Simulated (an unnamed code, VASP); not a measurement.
# Cross-check of Rb2Te between VASP and the unnamed code, part 2 of 2

Wanted: the spread between two codes on one cell, functional and k mesh. The cell is taken from a series of VASP runs on this material, whose earlier steps may have relaxed, scaled or displaced it; both programs get it as it stands.

VASP 6.6.1 and the unnamed code.

So far. Step 2 (unnamed code: single point, LDA): The run ends at a pressure of -1.26 GPa. Step 3 (VASP: single point, LDA): The run ends at a pressure of -1.23 GPa.

## 6. VASP: band structure, LDA, spin-orbit coupling

Level of this step: LDA, spin-orbit coupling; plane waves and PAW (Rb_sv, Te) (VASP).

Levels along a path test the potential and the projectors away from the mesh points.

The input, INCAR:

```
SYSTEM = Rb2Te
PREC = Accurate
ENCUT = 400
EDIFF = 1E-06
NELM = 100
ISMEAR = 0
SIGMA = 0.02
LREAL = .FALSE.
ALGO = Normal
GGA = CA
LNONCOLLINEAR = .TRUE.
MAGMOM = 0 0 0 0 0 0 0 0 0
NBANDS = 36
GGA_COMPAT = .FALSE.
LASPH = .TRUE.
LSORBIT = .TRUE.
LORBIT = 11
LWAVE = .FALSE.
LCHARG = .FALSE.
KPAR = 4
ISIF = 2
```

The input, POSCAR:

```
Rb2Te
1.0
    0.0000000000      4.2811040000      4.2811040000
    4.2811040000      0.0000000000      4.2811040000
    4.2811040000      4.2811040000      0.0000000000
Rb Te
2 1
Direct
    0.2500000000      0.2500000000      0.2500000000
    0.7500000000      0.7500000000      0.7500000000
    0.0000000000      0.0000000000      0.0000000000
```

The input, KPOINTS:

```
Automatic mesh
0
Gamma
6 6 6
0 0 0
```

The input, KPOINTS_OPT:

```
Line mode
16
Line-mode
Reciprocal
  0.00000000   0.00000000   0.00000000 GAMMA
  0.50000000   0.00000000   0.50000000 X

  0.50000000   0.00000000   0.50000000 X
  0.50000000   0.25000000   0.75000000 W

  0.50000000   0.25000000   0.75000000 W
  0.37500000   0.37500000   0.75000000 K

  0.37500000   0.37500000   0.75000000 K
  0.00000000   0.00000000   0.00000000 GAMMA

  0.00000000   0.00000000   0.00000000 GAMMA
  0.50000000   0.50000000   0.50000000 L

  0.50000000   0.50000000   0.50000000 L
  0.62500000   0.25000000   0.62500000 U

  0.62500000   0.25000000   0.62500000 U
  0.50000000   0.25000000   0.75000000 W

  0.50000000   0.25000000   0.75000000 W
  0.50000000   0.50000000   0.50000000 L

  0.50000000   0.50000000   0.50000000 L
  0.37500000   0.37500000   0.75000000 K

  0.62500000   0.25000000   0.62500000 U
  0.50000000   0.00000000   0.50000000 X
```

Potentials, in the order of the species: Rb_sv and Te (LDA family, release 64).

Launch:

```console
mpirun -np 4 vasp_ncl
```

Numbers of over 12 decimals in the logs are rounded to 6 here.

Output:

```text
[... set-up lines as in an earlier step ...]
 entering main loop
       N       E                     dE             d eps       ncg     rms          rms(c)
DAV:   1     0.136263002357E+03    0.13626E+03   -0.80933E+03  1152   0.870E+02
DAV:   2     0.408355763990E+01   -0.13218E+03   -0.12608E+03  1388   0.204E+02
DAV:   3    -0.946830986959E+01   -0.13552E+02   -0.13502E+02  1708   0.610E+01
DAV:   4    -0.990940135918E+01   -0.44109E+00   -0.44015E+00  1676   0.116E+01
[...]
DAV:  13    -0.907406600678E+01   -0.21507E-04   -0.29097E-05  1432   0.150E-02    0.277E-02
DAV:  14    -0.907407956303E+01   -0.13556E-04   -0.13424E-05  1244   0.168E-02    0.793E-03
DAV:  15    -0.907408028382E+01   -0.72079E-06   -0.36183E-06  1088   0.715E-03
   1 F= -.90740803E+01 E0= -.90740803E+01  d E =-.112103E-18  mag=    -0.0000    -0.0000    -0.0000
 Start KPOINTS_OPT (optional k-point list driver)
k-point batch [1-16\160]
       N       E                     dE             ncg
DAV:   1    -0.185146779248E+04   -0.52107E+04     1152
DAV:   2    -0.391520813282E+04   -0.20637E+04     1420
DAV:   3    -0.410744494371E+04   -0.19224E+03     1588
DAV:   4    -0.411579864588E+04   -0.83537E+01     1776
DAV:   5    -0.411602026448E+04   -0.22162E+00     1552
DAV:   6    -0.411602597682E+04   -0.57123E-02     1772
DAV:   7    -0.411602608426E+04   -0.10744E-03     1608
DAV:   8    -0.411602608826E+04   -0.40012E-05     1484
DAV:   9    -0.411602608834E+04   -0.86285E-07     1072
[...]
k-point batch [145-160\160]
       N       E                     dE             ncg
DAV:   1    -0.187495176659E+04   -0.97607E+04     1152
DAV:   2    -0.389637468754E+04   -0.20214E+04     1384
DAV:   3    -0.410823636583E+04   -0.21186E+03     1656
DAV:   4    -0.411648518976E+04   -0.82488E+01     1752
DAV:   5    -0.411676377685E+04   -0.27859E+00     1584
DAV:   6    -0.411676789753E+04   -0.41207E-02     1760
DAV:   7    -0.411676798495E+04   -0.87414E-04     1640
DAV:   8    -0.411676798718E+04   -0.22324E-05     1432
DAV:   9    -0.411676798728E+04   -0.10263E-06     1048
```

Parts of OUTCAR (step 6):

```text
  Total       -1.1989536     -1.1989536     -1.1989536      0.0000000      0.0000000      0.0000000
  in kB      -12.2409642    -12.2409642    -12.2409642      0.0000000      0.0000000      0.0000000
  external PRESSURE =     -12.2409642 kB  Pullay stress =       0.0000000 kB

 POSITION                                       TOTAL-FORCE (eV/Angst)
 -----------------------------------------------------------------------------------
      2.14055      2.14055      2.14055        -0.000000      0.000000      0.000000
      6.42166      6.42166      6.42166         0.000000     -0.000000     -0.000000
      0.00000      0.00000      0.00000        -0.000000      0.000000     -0.000000
 -----------------------------------------------------------------------------------
    total drift:                                0.000000      0.000000      0.000000

  FREE ENERGIE OF THE ION-ELECTRON SYSTEM (eV)
  ---------------------------------------------------
  free  energy   TOTEN  =        -9.0740802838 eV

  energy  without entropy=       -9.0740802838  energy(sigma->0) =       -9.07408028

 magnetization (x)
# of ion       s       p       d       tot
------------------------------------------
    1       -0.000   0.000   0.000  -0.000
    2       -0.000  -0.000   0.000  -0.000
    3        0.000  -0.000  -0.000   0.000
--------------------------------------------------
tot         -0.000  -0.000  -0.000  -0.000

 magnetization (y)
# of ion       s       p       d       tot
------------------------------------------
    1        0.000   0.000   0.000   0.000
    2        0.000   0.000   0.000   0.000
    3        0.000  -0.000  -0.000   0.000
--------------------------------------------------
tot          0.000   0.000  -0.000   0.000

 magnetization (z)
# of ion       s       p       d       tot
------------------------------------------
    1       -0.000   0.000   0.000  -0.000
    2       -0.000   0.000   0.000  -0.000
    3        0.000   0.000   0.000   0.000
--------------------------------------------------
tot         -0.000   0.000   0.000  -0.000

[... 1 part as in an earlier step ...]

[... 2 further parts left out ...]
[key lines of the parts left out:]
E-fermi :  -0.0141
```

The run ends at a pressure of -1.22 GPa.

## 7. The unnamed code: band structure, LDA, spin-orbit coupling

The same cell, functional (in two slightly different forms), mesh and smearing now go to the unnamed code, which takes its cutoff from its data sets.

The cell is taken from a series of VASP runs on this material, whose earlier steps may have relaxed, scaled or displaced it; both programs get it as it stands.

The input, input.yaml:

```yaml
crystal:
  lattice:
    - [0.0, 4.281104, 4.281104]
    - [4.281104, 0.0, 4.281104]
    - [4.281104, 4.281104, 0.0]
  atoms:
    - { symbol: Rb, position: [0.25, 0.25, 0.25] }
    - { symbol: Rb, position: [0.75, 0.75, 0.75] }
    - { symbol: Te, position: [0.0, 0.0, 0.0] }
hamiltonian:
  xc: lda
  pseudopotentials: { kind: paw_fr }
magnetization:
  noncollinear: true
  spin_orbit: true
kpoints:
  mp_grid: { grid: [6, 6, 6] }
  band_path:
    path:
      - [0.0, 0.0, 0.0]
      - [0.16667, 0.0, 0.16667]
      - [0.33333, 0.0, 0.33333]
      - [0.5, 0.0, 0.5]
      - [0.5, 0.08333, 0.58333]
      - [0.5, 0.18333, 0.68333]
      - [0.5, 0.25, 0.75]
      - [0.45, 0.3, 0.75]
      - [0.40833, 0.34167, 0.75]
      - [0.35, 0.35, 0.7]
      - [0.225, 0.225, 0.45]
      - [0.075, 0.075, 0.15]
      - [0.03333, 0.03333, 0.03333]
      - [0.23333, 0.23333, 0.23333]
      - [0.4, 0.4, 0.4]
      - [0.51667, 0.46667, 0.51667]
      - [0.55833, 0.38333, 0.55833]
      - [0.60833, 0.28333, 0.60833]
      - [0.60833, 0.25, 0.64167]
      - [0.55833, 0.25, 0.69167]
      - [0.51667, 0.25, 0.73333]
      - [0.5, 0.3, 0.7]
      - [0.5, 0.38333, 0.61667]
      - [0.5, 0.48333, 0.51667]
      - [0.475, 0.475, 0.55]
      - [0.425, 0.425, 0.65]
      - [0.38333, 0.38333, 0.73333]
      - [0.59167, 0.18333, 0.59167]
      - [0.55, 0.1, 0.55]
      - [0.5, 0.0, 0.5]
    npoints: 1
scf:
  occupations: { method: gaussian, width: 0.02 }
  n_extra_bands: 14
output:
  forces: true
  stress: true
  eigenvalues: true
  write_density: true
  write_potential: true
  elf: true
  volumetric_format: npy
```

Launch:

```console
dft run input.yaml --threads 2 --pin off --max-ram 4608MiB --backend cpu --events-out ev --progress --plain --runs-dir out
```

Output:

```text
[...]
non-collinear run that drives no moment, with spin-orbit: no starting moment large enough to seed its density (crystal.atoms[].spin), no starting occupations that ask for one, no magnetisation constraint and no magnetic field, so the semilocal B_xc is pinned to zero
Crystal: 3 atoms, lattice volume = 156.927 Å³
Basis set: ecut = 420 eV, 3119 PW (Γ)
[...]
k-point 0: bands = [... 30 lower, 2.4861, 2.4861, 2.4861, 2.4861, 4.1404, 4.1404, 6.7428, 6.7428, ... 10 higher]
  k-point 1: bands = [... 30 lower, 2.3660, 2.3660, 2.5208, 2.5208, 4.6539, 4.6539, 6.7781, 6.7781, ... 10 higher]
  k-point 2: bands = [... 30 lower, 2.3037, 2.3037, 2.5916, 2.5916, 5.5324, 5.5324, 6.9131, 6.9131, ... 10 higher]
  k-point 15: bands = [... 30 lower, 2.2891, 2.2891, 2.5941, 2.5941, 5.4537, 5.4537, 6.5519, 6.5519, ... 10 higher]
[key lines of the parts left out:]
SCF converged after 8 iterations
Magnetization: |M| = 0.0000 μB,  M = (+0.0000, +0.0000, +0.0000) μB
Free energy (F): -13175.291048 eV
Fermi energy:    3.410719 eV
P = ⅓ Tr σ = -1.2469 GPa (-12.469 kbar)
```

Elapsed: 54 s, on 2 threads of Arm Neoverse N1, shared host; peak memory 0.68 GiB; 1.8 min of CPU time.

## 8. Side by side

What differs besides the data sets and the points named for the pairs above, as far as they apply: spin-orbit coupling enters by fully relativistic files in the unnamed code and inside the spheres in VASP; the data sets hold 34 valence electrons in the unnamed code (fully relativistic PAW (standard-fr) files) and 24 in VASP. Total energies have different zeros and are not compared.

Compared:

```
                     quantity  unnamed  VASP  difference
               pressure (GPa)   -1.25  -1.22       -0.02
gap over the path points (eV)   1.460  1.475      -0.016
```

Levels at points of the path, from each program's valence-band top (eV; 8 filled, then empty):

```
k (reciprocal lattice)                                                                        unnamed                                                                           VASP
     0.000 0.000 0.000  -8.82 -8.82 -0.84 -0.84 -0.20 -0.20 -0.20 -0.20 1.46 1.46 4.06 4.06 4.06 4.06  -8.78 -8.78 -0.82 -0.82 -0.20 -0.20 -0.20 -0.20 1.48 1.48 4.05 4.05 4.05 4.05
     0.167 0.000 0.167  -8.74 -8.74 -0.90 -0.90 -0.33 -0.33 -0.14 -0.14 2.14 2.14 3.88 3.88 4.23 4.23  -8.70 -8.70 -0.88 -0.88 -0.33 -0.33 -0.15 -0.15 2.15 2.15 3.88 3.88 4.22 4.22
     0.333 0.000 0.333  -8.62 -8.62 -1.05 -1.05 -0.34 -0.34 -0.05 -0.05 2.91 2.91 3.92 3.92 4.06 4.06  -8.58 -8.58 -1.03 -1.03 -0.34 -0.34 -0.05 -0.05 2.91 2.91 3.93 3.93 4.06 4.06
     0.500 0.000 0.500    -8.57 -8.57 -1.10 -1.10 -0.31 -0.31 0.00 0.00 2.65 2.65 3.58 3.58 5.00 5.00    -8.53 -8.53 -1.09 -1.09 -0.30 -0.30 0.00 0.00 2.65 2.65 3.58 3.58 4.99 4.99
     0.500 0.083 0.583  -8.57 -8.57 -1.07 -1.07 -0.33 -0.33 -0.03 -0.03 2.69 2.69 3.66 3.66 4.93 4.93  -8.53 -8.53 -1.05 -1.05 -0.33 -0.33 -0.03 -0.03 2.69 2.69 3.66 3.66 4.93 4.93
     0.500 0.183 0.683  -8.57 -8.57 -0.96 -0.96 -0.41 -0.41 -0.10 -0.10 2.79 2.79 3.93 3.93 4.50 4.50  -8.53 -8.53 -0.94 -0.94 -0.40 -0.40 -0.09 -0.09 2.79 2.79 3.93 3.93 4.50 4.50
     0.500 0.250 0.750  -8.57 -8.57 -0.92 -0.92 -0.44 -0.44 -0.11 -0.11 2.82 2.82 4.14 4.14 4.24 4.24  -8.53 -8.53 -0.90 -0.90 -0.44 -0.44 -0.11 -0.11 2.82 2.82 4.15 4.15 4.24 4.24
     0.450 0.300 0.750  -8.57 -8.57 -0.94 -0.94 -0.42 -0.42 -0.10 -0.10 2.82 2.82 3.98 3.98 4.44 4.44  -8.53 -8.53 -0.92 -0.92 -0.42 -0.42 -0.10 -0.10 2.83 2.83 3.98 3.98 4.44 4.44
     0.408 0.342 0.750  -8.57 -8.57 -0.96 -0.96 -0.40 -0.40 -0.10 -0.10 2.83 2.83 3.86 3.86 4.67 4.67  -8.53 -8.53 -0.95 -0.95 -0.40 -0.40 -0.10 -0.10 2.83 2.83 3.86 3.86 4.67 4.67
     0.350 0.350 0.700  -8.58 -8.58 -0.94 -0.94 -0.41 -0.41 -0.11 -0.11 2.91 2.91 3.88 3.88 4.70 4.70  -8.54 -8.54 -0.92 -0.92 -0.41 -0.41 -0.11 -0.11 2.91 2.91 3.88 3.88 4.71 4.71
```

Among the levels compared at these points, filled levels agree within 41 meV and empty ones within 16 meV. The unnamed code's pressure holds a Pulay correction of 0.01 GPa; VASP's holds none.

## 9. Further runs

Further runs change the set-up of one program: the unnamed code's method, potentials or start, or VASP's data sets, cutoff or form of LDA. The table gives the unnamed code less VASP for each quantity, since a change that brings one quantity closer may part another.

```
                              run  pressure (GPa)  gap over the path points (eV)
                         as above          -0.023                         -0.016
The unnamed code's all-electron LAPW method          -0.021                         -0.016
```

The further unnamed-code run took 2.3 min on 2 threads of Arm Neoverse N1, shared host.

## 10. VASP: band structure, LDA

Levels along a path test the potential and the projectors away from the mesh points. The cell compared in this pair holds 154.58 Å³, against 156.93 Å³ for the pair before.

The input, INCAR:

```
SYSTEM = Rb2Te
PREC = Accurate
ENCUT = 400
EDIFF = 1E-06
NELM = 100
ISMEAR = 0
SIGMA = 0.02
LREAL = .FALSE.
ALGO = Normal
GGA = CA
NBANDS = 25
LORBIT = 11
LWAVE = .FALSE.
LCHARG = .FALSE.
KPAR = 4
ISIF = 2
```

The input, POSCAR:

```
Rb2Te
1.0
    0.0000000000      4.2596984800      4.2596984800
    4.2596984800      0.0000000000      4.2596984800
    4.2596984800      4.2596984800      0.0000000000
Rb Te
2 1
Direct
    0.2500000000      0.2500000000      0.2500000000
    0.7500000000      0.7500000000      0.7500000000
    0.0000000000      0.0000000000      0.0000000000
```

KPOINTS is that of step 6.

KPOINTS_OPT is that of step 6.

Launch:

```console
mpirun -np 4 vasp_std
```

Output:

```text
[... set-up lines as in an earlier step ...]
 entering main loop
       N       E                     dE             d eps       ncg     rms          rms(c)
DAV:   1     0.110306718980E+03    0.11031E+03   -0.79446E+03   800   0.617E+02
DAV:   2     0.614783063904E+00   -0.10969E+03   -0.10568E+03   980   0.153E+02
DAV:   3    -0.952921935566E+01   -0.10144E+02   -0.10102E+02  1350   0.398E+01
DAV:   4    -0.976643018243E+01   -0.23721E+00   -0.23706E+00  1136   0.602E+00
[...]
DAV:  13    -0.893249860991E+01   -0.93312E-05   -0.21251E-05   948   0.187E-02    0.118E-02
DAV:  14    -0.893249502871E+01    0.35812E-05   -0.23169E-05   941   0.128E-02    0.748E-03
DAV:  15    -0.893249480988E+01    0.21883E-06   -0.26161E-06   815   0.481E-03
   1 F= -.89324948E+01 E0= -.89324948E+01  d E =-.169571E-24
 Start KPOINTS_OPT (optional k-point list driver)
k-point batch [1-16\160]
       N       E                     dE             ncg
DAV:   1    -0.227949056511E+04   -0.66901E+04      800
DAV:   2    -0.394928783979E+04   -0.16698E+04     1022
DAV:   3    -0.408355271962E+04   -0.13426E+03     1313
DAV:   4    -0.408731866834E+04   -0.37659E+01     1143
DAV:   5    -0.408742923275E+04   -0.11056E+00     1263
DAV:   6    -0.408743128416E+04   -0.20514E-02     1111
DAV:   7    -0.408743131820E+04   -0.34040E-04     1279
DAV:   8    -0.408743131874E+04   -0.54446E-06      822
[...]
k-point batch [145-160\160]
       N       E                     dE             ncg
DAV:   1    -0.221826544284E+04   -0.10613E+05      800
DAV:   2    -0.392739781729E+04   -0.17091E+04      974
DAV:   3    -0.408336697262E+04   -0.15597E+03     1396
DAV:   4    -0.408761340889E+04   -0.42464E+01     1136
DAV:   5    -0.408773024028E+04   -0.11683E+00     1263
DAV:   6    -0.408773232894E+04   -0.20887E-02     1168
DAV:   7    -0.408773235610E+04   -0.27159E-04     1271
DAV:   8    -0.408773235660E+04   -0.49250E-06     1048
```

Parts of OUTCAR (step 10):

```text
  Total       -1.0515630     -1.0515630     -1.0515630     -0.0000000     -0.0000000      0.0000000
  in kB      -10.8988161    -10.8988161    -10.8988161     -0.0000000     -0.0000000      0.0000000
  external PRESSURE =     -10.8988161 kB  Pullay stress =       0.0000000 kB

 POSITION                                       TOTAL-FORCE (eV/Angst)
 -----------------------------------------------------------------------------------
      2.12985      2.12985      2.12985         0.000000      0.000000      0.000000
      6.38955      6.38955      6.38955        -0.000000     -0.000000     -0.000000
      0.00000      0.00000      0.00000        -0.000000     -0.000000     -0.000000
 -----------------------------------------------------------------------------------
    total drift:                                0.000000     -0.000000      0.000000

  FREE ENERGIE OF THE ION-ELECTRON SYSTEM (eV)
  ---------------------------------------------------
  free  energy   TOTEN  =        -8.9324948099 eV

  energy  without entropy=       -8.9324948099  energy(sigma->0) =       -8.93249481

[... 3 further parts left out ...]
[key lines of the parts left out:]
E-fermi :  -0.1206
```

The run ends at a pressure of -1.09 GPa.

## 11. The unnamed code: band structure, LDA

The same cell, functional (in two slightly different forms), mesh and smearing now go to the unnamed code, which takes its cutoff from its data sets.

The cell is taken from a series of VASP runs on this material, whose earlier steps may have relaxed, scaled or displaced it; both programs get it as it stands.

input.yaml: that of step 7 with these lines changed.

```diff
@@ -2,5 +2,5 @@
   lattice:
-    - [0.0, 4.281104, 4.281104]
-    - [4.281104, 0.0, 4.281104]
-    - [4.281104, 4.281104, 0.0]
+    - [0.0, 4.25969848, 4.25969848]
+    - [4.25969848, 0.0, 4.25969848]
+    - [4.25969848, 4.25969848, 0.0]
   atoms:
@@ -11,6 +11,3 @@
   xc: lda
-  pseudopotentials: { kind: paw_fr }
-magnetization:
-  noncollinear: true
-  spin_orbit: true
+  pseudopotentials: { kind: paw }
 kpoints:
@@ -52,3 +49,3 @@
   occupations: { method: gaussian, width: 0.02 }
-  n_extra_bands: 14
+  n_extra_bands: 7
 output:
@@ -57,5 +54 @@
   eigenvalues: true
-  write_density: true
-  write_potential: true
-  elf: true
-  volumetric_format: npy
```

Launch:

```console
dft run input.yaml --threads 2 --pin off --max-ram 4608MiB --backend cpu --events-out ev --progress --plain --runs-dir out
```

Output:

```text
[...]
Crystal: 3 atoms, lattice volume = 154.585 Å³
Basis set: ecut = 420 eV, 2975 PW (Γ)
Bands: 24, of which v1, the nominal top of the filled ones, is band 17 counted from 1 (16 counted from 0)
Symmetry: 48 space group operations
[...]
k-points: 16 of 216
[...]
k-point 0: bands = [... 13 lower, -6.0668, 2.3728, 2.3728, 2.3728, 4.2615, 6.8398, 6.8398, 8.8326, ... 3 higher]
  k-point 1: bands = [... 13 lower, -6.0087, 2.1913, 2.4055, 2.4055, 4.7790, 6.8822, 6.8822, 8.2219, ... 3 higher]
  k-point 2: bands = [... 13 lower, -5.9034, 2.0055, 2.4720, 2.4720, 5.6681, 7.0321, 7.0321, 7.2333, ... 3 higher]
  k-point 15: bands = [... 13 lower, -5.8105, 1.9638, 2.3678, 2.5834, 5.5518, 6.6775, 7.3865, 8.0375, ... 3 higher]
[key lines of the parts left out:]
SCF converged after 6 iterations
Free energy (F): -13171.715977 eV
Fermi energy:    3.426389 eV
P = ⅓ Tr σ = -1.1170 GPa (-11.170 kbar)
```

Wall time 4.9 s (2 threads); peak memory 0.39 GiB.

## 12. Differences

The two programs side by side:

```
                     quantity  unnamed  VASP  difference
               pressure (GPa)   -1.12  -1.09       -0.03
gap over the path points (eV)   1.671  1.685      -0.014
```

Levels at points of the path, from each program's valence-band top (eV; 4 filled, then empty):

```
k (reciprocal lattice)                                 unnamed                                    VASP
     0.000 0.000 0.000  -8.66 -0.22 -0.22 -0.22 1.67 4.25 4.25  -8.61 -0.22 -0.22 -0.22 1.68 4.24 4.24
     0.167 0.000 0.167  -8.58 -0.47 -0.16 -0.16 2.36 4.08 4.42  -8.53 -0.47 -0.16 -0.16 2.37 4.07 4.41
     0.333 0.000 0.333  -8.46 -0.74 -0.05 -0.05 3.11 4.15 4.28  -8.41 -0.74 -0.05 -0.05 3.10 4.16 4.28
     0.500 0.000 0.500    -8.40 -0.82 0.00 0.00 2.84 3.79 5.20    -8.35 -0.82 0.00 0.00 2.84 3.78 5.19
     0.500 0.083 0.583   -8.40 -0.77 -0.06 0.00 2.88 3.87 5.15   -8.35 -0.77 -0.06 0.00 2.87 3.86 5.15
     0.500 0.183 0.683  -8.40 -0.59 -0.26 -0.01 2.98 4.14 4.72  -8.35 -0.59 -0.26 -0.01 2.97 4.14 4.71
     0.500 0.250 0.750  -8.40 -0.43 -0.43 -0.01 3.01 4.41 4.41  -8.35 -0.43 -0.43 -0.01 3.00 4.41 4.41
     0.450 0.300 0.750  -8.40 -0.54 -0.31 -0.01 3.01 4.20 4.66  -8.35 -0.54 -0.31 -0.01 3.01 4.20 4.66
     0.408 0.342 0.750  -8.40 -0.60 -0.24 -0.02 3.02 4.08 4.90  -8.36 -0.60 -0.24 -0.02 3.02 4.08 4.90
     0.350 0.350 0.700  -8.41 -0.54 -0.30 -0.03 3.10 4.10 4.93  -8.36 -0.54 -0.30 -0.03 3.09 4.10 4.93
```

Among the levels compared at these points, filled levels agree within 49 meV and empty ones within 14 meV. The unnamed code's pressure holds a Pulay correction of 0.01 GPa; VASP's holds none.

## 13. Summary of results

```
difference in gap on the k mesh (single point, LDA)                               : -0.014 eV
difference in gap over the path points (band structure, LDA, spin-orbit coupling) : -0.016 eV
difference in gap over the path points (band structure, LDA)                      : -0.014 eV
```

**Reading.** The difference in gap over the path points is -0.016 eV (band structure, LDA, spin-orbit coupling), within the 0.08 eV picked in this series as the mark of a large difference. For single point, LDA, no further run moves any of the tabulated differences by more than a quarter of its size. For band structure, LDA, spin-orbit coupling, no further run moves any of the tabulated differences by more than a quarter of its size. 2 further runs of this series are not shown here. How closely two codes agree says nothing of how well the functional describes the real material.

[Lines on the potential files, build, host, timing and source positions are cut from VASP's logs without a mark.]

[Logs are printed without paths, hosts, clocks, repeated set-up lines and the standing remarks that a program may print on its own settings, such as how far it seeks lower states.]

[Hosts, paths, dates, database ids (printed as entryN), source tags and the programs' standing remarks are cut or masked in the printed files.]
